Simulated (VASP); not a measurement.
# Ca2AsI (R-3m) in VASP: a series of runs

The runs below take Ca2AsI through single point, with r2SCAN.

Program: VASP 6.6.1. These are calculated values, not measurements. Logs are shortened: lines on timing, memory, paths and dates and some standing lists are left out, and cuts for length are marked.

### Step 1. The cell of the first run

Symmetry: R-3m, No. 166, trigonal system. Conventional cell: a = 4.199 Å, b = 4.199 Å, c = 20.954 Å, α = 90.00°, β = 90.00°, γ = 120.00°. Ca (site symmetry 3m) has 3 As at 2.81 Å and 3 I at 3.19 Å and 3 Ca at 3.73 Å within 3.8 Å. As (site symmetry -3m) has 6 Ca at 2.81 Å within 3.7 Å. Within 4.3 Å of I (site symmetry -3m) lie 6 Ca at 3.19 Å and 6 I at 4.20 Å and 6 As at 4.25 Å.

### Step 2. Single point, r2SCAN

File POSCAR:

```
Ca2AsI
1.0
    2.0993793239      1.2120772178      6.9846179347
   -2.0993793239      1.2120772178      6.9846179347
    0.0000000000     -2.4241544356      6.9846179347
Ca As I
2 1 1
Direct
    0.2343222021      0.2343222021      0.2343222021
    0.7656777979      0.7656777979      0.7656777979
    0.5000000000      0.5000000000      0.5000000000
    0.0000000000      0.0000000000      0.0000000000
```

File INCAR.step1:

```
PREC = Accurate
ENCUT = 550
ISMEAR = 0
SIGMA = 0.01
LREAL = F
LASPH = T
NELM = 120
NBANDS = 24
GGA = PE
ALGO = Normal
EDIFF = 1E-5
LWAVE = T
LCHARG = F
GGA_COMPAT = F
```

File INCAR.step2:

```
PREC = Accurate
ENCUT = 550
EDIFF = 1E-6
ISMEAR = 0
SIGMA = 0.01
LREAL = F
LASPH = T
NELM = 120
ALGO = Normal
ISIF = 2
LWAVE = F
LCHARG = T
METAGGA = R2SCAN
LMIXTAU = T
LELF = T
LVHAR = T
NBANDS = 24
ISTART = 1
GGA_COMPAT = F
```

File KPOINTS:

```
Automatic mesh
0
Gamma
  6 6 6
```

Potentials or basis: VASP PAW PBE potentials, release 64 (Ca_sv, As, I).

Run with:

```
> cat potpaw_PBE.64/Ca_sv/POTCAR potpaw_PBE.64/As/POTCAR potpaw_PBE.64/I/POTCAR > POTCAR
> cp INCAR.step1 INCAR
> mpirun -np 1 vasp_std > vasp.out
> cp INCAR.step2 INCAR
> mpirun -np 1 vasp_std > vasp.out
```

OUTCAR:

```text
PREC = Accurate
   ENCUT = 550
   EDIFF = 1E-6
   ISMEAR = 0
   LREAL = F
   LASPH = T
   NELM = 120
   ISIF = 2
   METAGGA = R2SCAN
   ISTART = 1

 ion  position               nearest neighbor table
   1  0.234  0.234  0.234-   3 2.81   3 2.81   3 2.81   4 3.19   4 3.19   4 3.19
   2  0.766  0.766  0.766-   3 2.81   3 2.81   3 2.81   4 3.19   4 3.19   4 3.19
   3  0.500  0.500  0.500-   1 2.81   1 2.81   2 2.81   2 2.81   1 2.81   2 2.81
   4  0.000  0.000  0.000-   2 3.19   2 3.19   1 3.19   1 3.19   2 3.19   1 3.19

  LATTYP: Found a trigonal (rhomboedric) cell.
 ALAT       =     7.3933356762
 COS(alpha) =     0.8387383951

  Lattice vectors:

 A1 = (   2.0993793239,   1.2120772178,   6.9846179347)
 A2 = (  -2.0993793239,   1.2120772178,   6.9846179347)
 A3 = (   0.0000000000,  -2.4241544356,   6.9846179347)

Analysis of symmetry for initial positions (statically):
=====================================================================
 Subroutine PRICEL returns:
 Original cell was already a primitive cell.

 Routine SETGRP: Setting up the symmetry group for a
 trigonal (rhombohedral) supercell.

 Subroutine GETGRP returns: Found 12 space group operations
 (whereof 12 operations were pure point group operations)
 out of a pool of 12 trial point group operations.

The static configuration has the point symmetry D_3d.

Analysis of symmetry for dynamics (positions and initial velocities):
=====================================================================
 Subroutine PRICEL returns:
 Original cell was already a primitive cell.

 Routine SETGRP: Setting up the symmetry group for a
 trigonal (rhombohedral) supercell.

 Subroutine GETGRP returns: Found 12 space group operations
 (whereof 12 operations were pure point group operations)
 out of a pool of 12 trial point group operations.

The dynamic configuration has the point symmetry D_3d.

 Subroutine INISYM returns: Found 12 space group operations
 (whereof 12 operations are pure point group operations),
 and found     1 'primitive' translations

----------------------------------------------------------------------------------------

                                     Primitive cell

  volume of cell :     106.6388

  direct lattice vectors                    reciprocal lattice vectors
     2.099379324  1.212077218  6.984617935     0.238165630  0.137504991  0.047723918
    -2.099379324  1.212077218  6.984617935    -0.238165630  0.137504991  0.047723918
     0.000000000 -2.424154436  6.984617935     0.000000000 -0.275009982  0.047723918

  length of vectors
     7.393335676  7.393335676  7.393335676     0.279120157  0.279120157  0.279120157

  position of ions in fractional coordinates (direct lattice)
     0.234322202  0.234322202  0.234322202
     0.765677798  0.765677798  0.765677798
     0.500000000  0.500000000  0.500000000
     0.000000000  0.000000000  0.000000000

  ion indices of the primitive-cell ions
   primitive index   ion index
                 1           1
                 2           2
                 3           3
                 4           4

----------------------------------------------------------------------------------------

 KPOINTS: Automatic mesh

Automatic generation of k-mesh.
 Grid dimensions read from file:
 generate k-points for:    6    6    6

 Generating k-lattice:

  Cartesian coordinates                     Fractional coordinates (reciprocal lattice)
     0.039694272  0.022917498  0.007953986     0.166666667 -0.000000000  0.000000000
    -0.039694272  0.022917498  0.007953986    -0.000000000  0.166666667  0.000000000
     0.000000000 -0.045834997  0.007953986     0.000000000  0.000000000  0.166666667

  Length of vectors
     0.046520026  0.046520026  0.046520026

  Shift w.r.t. Gamma in fractional coordinates (k-lattice)
     0.000000000  0.000000000  0.000000000

 Subroutine IBZKPT returns following result:
 ===========================================

 Found     32 irreducible k-points:

 Following reciprocal coordinates:
            Coordinates               Weight
  0.000000  0.000000  0.000000      1.000000
  0.166667 -0.000000  0.000000      6.000000
  0.333333 -0.000000  0.000000      6.000000
  0.500000  0.000000 -0.000000      3.000000
  0.166667  0.166667  0.000000      6.000000
  0.333333  0.166667  0.000000     12.000000
[... 16 lines left out ...]
  0.500000  0.500000  0.166667      6.000000
 -0.333333  0.500000  0.166667     12.000000
 [... further k-points ...]
   k-points           NKPTS =     32   k-points in BZ     NKDIM =     32   number of bands    NBANDS=     24
   number of dos      NEDOS =    301   number of ions     NIONS =      4
   total plane-waves  NPLWV = 216000
   dimension x,y,z NGX =    60 NGY =   60 NGZ =   60
   dimension x,y,z NGXF=   120 NGYF=  120 NGZF=  120
   ions per type =               2   1   1
   NGX,Y,Z   is equivalent  to a cutoff of  13.49, 13.49, 13.49 a.u.
   NGXF,Y,Z  is equivalent  to a cutoff of  26.98, 26.98, 26.98 a.u.
 SYSTEM =  unknown system
   PREC   = accura    normal or accurate (medium, high low for compatibility)
   ISTART =      1    job   : 0-new  1-cont  2-samecut
   ICHARG =      0    charge: 1-file 2-atom 10-const
   ISPIN  =      1    spin polarized calculation?
   LNONCOLLINEAR =      F non collinear calculations
   LSORBIT =      F    spin-orbit coupling
   LASPH  =      T    aspherical Exc in radial PAW
   ENCUT  =  550.0 eV  40.42 Ry    6.36 a.u.  14.14 14.14 14.14*2*pi/ulx,y,z
   NELM   =    120;   NELMIN=  2; NELMDL=  0     # of ELM steps
   EDIFF  = 0.1E-05   stopping-criterion for ELM
   LREAL  =      F    real-space projection
   EDIFFG = 0.1E-04   stopping-criterion for IOM
   NSW    =      0    number of steps for IOM
   IBRION =     -1    ionic relax: 0-MD 1-quasi-New 2-CG
   NFREE  =      0    steps in history (QN), initial steepest desc. (CG)
   ISIF   =      2    stress and relaxation
   ISYM   =      2    0-nonsym 1-usesym 2-fastsym
   POTIM  = 0.5000    time-step for ionic-motion
   TEBEG  =    0.0;   TEEND  =   0.0 temperature during run
   PSTRESS=    0.0 pullay stress
   NELECT =      32.0000    total number of electrons
   NUPDOWN=      -1.0000    fix difference up-down
   EMIN   =  10.00;   EMAX   =-10.00  energy-range for DOS
   EFERMI =   0.00;   METHOD = LEGACY
   ISMEAR =     0;   SIGMA  =   0.01  broadening in eV -4-tet -1-fermi 0-gaus
   EFERMI_NEDOS =   21; number of points for ismear=-14 and -15
   IALGO  =     38    algorithm
   IMIX   =      4    mixing-type and parameters
     AMIX     =   0.40;   BMIX     =  1.00
     AMIX_MAG =   1.60;   BMIX_MAG =  1.00
  volume/ion in A,a.u.               =      26.66       179.91
  Fermi-wavevector in a.u.,A,eV,Ry     =   1.096023  2.071184 16.344231  1.201267
  Thomas-Fermi vector in A             =   2.232358
   LORBIT       =      0    0 simple, 1 ext, 2 COOP (PROOUT), +10 PAW based schemes
   METAGGA = R2SCAN    functional components
   LHFCALC =     F    Hartree Fock is set to
   AEXX    =    0.0000 exact exchange contribution
   IVDW    =     0    specifies the selected vdW correction
   LEPSILON=     F    determine dielectric tensor
   LRPA    =     F    only Hartree local field effects (RPA)
 non-spin polarized calculation
 Gauss-broadening in eV      SIGMA  =   0.01
  energy-cutoff  :      550.00
  volume of cell :      106.64
 maximum number of plane-waves:      3138
 NGX is ok and might be reduce to    60
   NGX = 29   NGY = 29   NGZ = 29

 number of electron      31.9999999 magnetization

 Free energy of the ion-electron system (eV)
  ---------------------------------------------------
  ext. energy  EPLUGINS =         0.00000000
  ---------------------------------------------------
  free energy    TOTEN  =       -59.54332681 eV

  energy without entropy =      -59.54332681  energy(sigma->0) =      -59.54332681

 E-fermi :   4.4544     XC(G=0):  -9.7327

 val. band max:        4.3550494254   @ k =   0.0000   0.0000   0.0000
 cond. band min:       5.7323762787   @ k =   0.5000   0.5000  -0.0000
 fundamental gap:      1.3773268533
 Fermi energy:         4.4543649960

 k-point     1 :       0.0000    0.0000    0.0000
  band No.  band energies     occupation
      1     -37.4285      2.00000
      2     -37.4132      2.00000
      3     -17.7589      2.00000
      4     -17.6016      2.00000
      5     -17.5736      2.00000
      6     -17.5736      2.00000
[... 16 lines left out ...]
     23       9.0118      0.00000
     24       9.6205      0.00000

 k-point     2 :       0.1667   -0.0000    0.0000
  band No.  band energies     occupation
      1     -37.4264      2.00000
      2     -37.4129      2.00000
      3     -17.7444      2.00000
      4     -17.6187      2.00000
      5     -17.5852      2.00000
      6     -17.5825      2.00000
[... 16 lines left out ...]
     23       9.3563      0.00000
     24       9.7220      0.00000

 k-point     3 :       0.3333   -0.0000    0.0000
  band No.  band energies     occupation
      1     -37.4216      2.00000
      2     -37.4129      2.00000
      3     -17.7153      2.00000
      4     -17.6624      2.00000
      5     -17.6131      2.00000
      6     -17.5976      2.00000
[... 16 lines left out ...]
     23       9.8176      0.00000
     24      10.1369      0.00000

 k-point     4 :       0.5000    0.0000   -0.0000
  band No.  band energies     occupation
      1     -37.4184      2.00000
      2     -37.4137      2.00000
      3     -17.6994      2.00000
      4     -17.6896      2.00000
      5     -17.6180      2.00000
      6     -17.6098      2.00000
[... 16 lines left out ...]
     23       9.8465      0.00000
     24       9.8815      0.00000

 k-point     5 :       0.1667    0.1667    0.0000
  band No.  band energies     occupation
      1     -37.4264      2.00000
      2     -37.4130      2.00000
      3     -17.7429      2.00000
      4     -17.6227      2.00000
      5     -17.5833      2.00000
      6     -17.5828      2.00000
[... 16 lines left out ...]
     23       9.6305      0.00000
     24       9.9690      0.00000

 k-point     6 :       0.3333    0.1667    0.0000
  band No.  band energies     occupation
      1     -37.4229      2.00000
      2     -37.4128      2.00000
      3     -17.7216      2.00000
      4     -17.6492      2.00000
      5     -17.6198      2.00000
      6     -17.5868      2.00000
[... 16 lines left out ...]
     23       9.5891      0.00000
     24       9.7969      0.00000
[... 379 lines left out ...]
 k-point    21 :      -0.3333    0.3333    0.1667
  band No.  band energies     occupation
      1     -37.4184      2.00000
      2     -37.4137      2.00000
      3     -17.7024      2.00000
      4     -17.6841      2.00000
      5     -17.6365      2.00000
      6     -17.5989      2.00000
[... 16 lines left out ...]
     23       9.9472      0.00000
     24      10.2424      0.00000

 k-point    22 :      -0.1667    0.3333    0.1667
  band No.  band energies     occupation
      1     -37.4187      2.00000
      2     -37.4135      2.00000
      3     -17.7028      2.00000
      4     -17.6823      2.00000
      5     -17.6348      2.00000
      6     -17.6012      2.00000
[... 16 lines left out ...]
     23       9.7302      0.00000
     24      10.1184      0.00000

 k-point    23 :       0.5000    0.5000    0.1667
  band No.  band energies     occupation
      1     -37.4215      2.00000
      2     -37.4131      2.00000
      3     -17.7137      2.00000
      4     -17.6825      2.00000
      5     -17.6008      2.00000
      6     -17.5993      2.00000
[... 16 lines left out ...]
     23       9.9107      0.00000
     24      10.0905      0.00000

 k-point    24 :      -0.3333    0.5000    0.1667
  band No.  band energies     occupation
      1     -37.4185      2.00000
      2     -37.4136      2.00000
      3     -17.7049      2.00000
      4     -17.6892      2.00000
      5     -17.6338      2.00000
      6     -17.5949      2.00000
[... 16 lines left out ...]
     23       9.9872      0.00000
     24      10.1556      0.00000

 [... further k-points ...]

------------------------ aborting loop because EDIFF is reached ----------------------------------------

  FORCE on cell =-STRESS in cart. coord.  units (eV):
  Direction    XX          YY          ZZ          XY          YZ          ZX
  --------------------------------------------------------------------------------------
  -------------------------------------------------------------------------------------
  Total        4.8594607      4.8594607      4.8215971      0.0000000     -0.0000000      0.0000000
  in kB       73.0102008     73.0102008     72.4413254      0.0000000     -0.0000000      0.0000000
  external PRESSURE =      72.8205757 kB  Pullay stress =       0.0000000 kB

 VOLUME and BASIS-vectors are now :
 -----------------------------------------------------------------------------
  energy-cutoff  :      550.00
  volume of cell :      106.64
      direct lattice vectors                 reciprocal lattice vectors
     2.099379324  1.212077218  6.984617935     0.238165630  0.137504991  0.047723918
    -2.099379324  1.212077218  6.984617935    -0.238165630  0.137504991  0.047723918
     0.000000000 -2.424154436  6.984617935     0.000000000 -0.275009982  0.047723918

 POSITION                                       TOTAL-FORCE (eV/Angst)
 -----------------------------------------------------------------------------------
      0.00000      0.00000      4.90995        -0.000000      0.000000      0.035297
      0.00000      0.00000     16.04390        -0.000000     -0.000000     -0.035297
      0.00000      0.00000     10.47693         0.000000     -0.000000      0.000000
      0.00000      0.00000      0.00000        -0.000000      0.000000      0.000000
 -----------------------------------------------------------------------------------
    total drift:                               -0.000000     -0.000000      0.000000

  FREE ENERGIE OF THE ION-ELECTRON SYSTEM (eV)
  ---------------------------------------------------
  free  energy   TOTEN  =       -59.5433268115 eV

  energy  without entropy=      -59.5433268115  energy(sigma->0) =      -59.54332681
```

It took 9 min on 1 thread of Intel Xeon 6975P-C (Granite Rapids), shared host; peak memory 0.56 GiB.

Results:

```
Free energy            : -59.5433 eV
Pressure               : 7.3 GPa
Largest force          : 0.035 eV/Å
Band gap on the k mesh : 1.38 eV (least direct gap 1.76 eV)
```

Forces in eV/Å, atoms in the order of the input:
```
Ca   0.000  0.000  0.035
Ca   0.000  0.000 -0.035
As   0.000  0.000  0.000
I    0.000  0.000  0.000
```

Levels at points of the mesh, in eV from the valence-band top:
```tsv
k point	band 12	band 13	band 14	band 15	band 16	band 17	band 18	band 19	band 20	band 21
(0.00, 0.00, 0.00)	-3.15	-3.15	-0.55	0.00	0.00	2.95	3.19	3.19	3.68	3.93
(0.50, 0.00, 0.00)	-4.27	-3.67	-2.28	-1.05	-0.40	2.47	3.07	4.44	4.91	5.33
(0.50, 0.50, 0.00)	-4.40	-3.67	-1.76	-0.62	-0.39	1.38	3.40	3.70	4.50	5.28
(0.50, 0.50, 0.50)	-3.10	-3.10	-1.83	-0.27	-0.27	2.75	3.72	3.72	3.91	4.20
```

Caveat: the cell stands under pressure; the PAW data sets were made with another functional, which shifts forces and pressure a little; spin-orbit coupling is left out, which moves the levels of the heavy elements. A k mesh can miss the band edges.

[end of part 1 of 2]
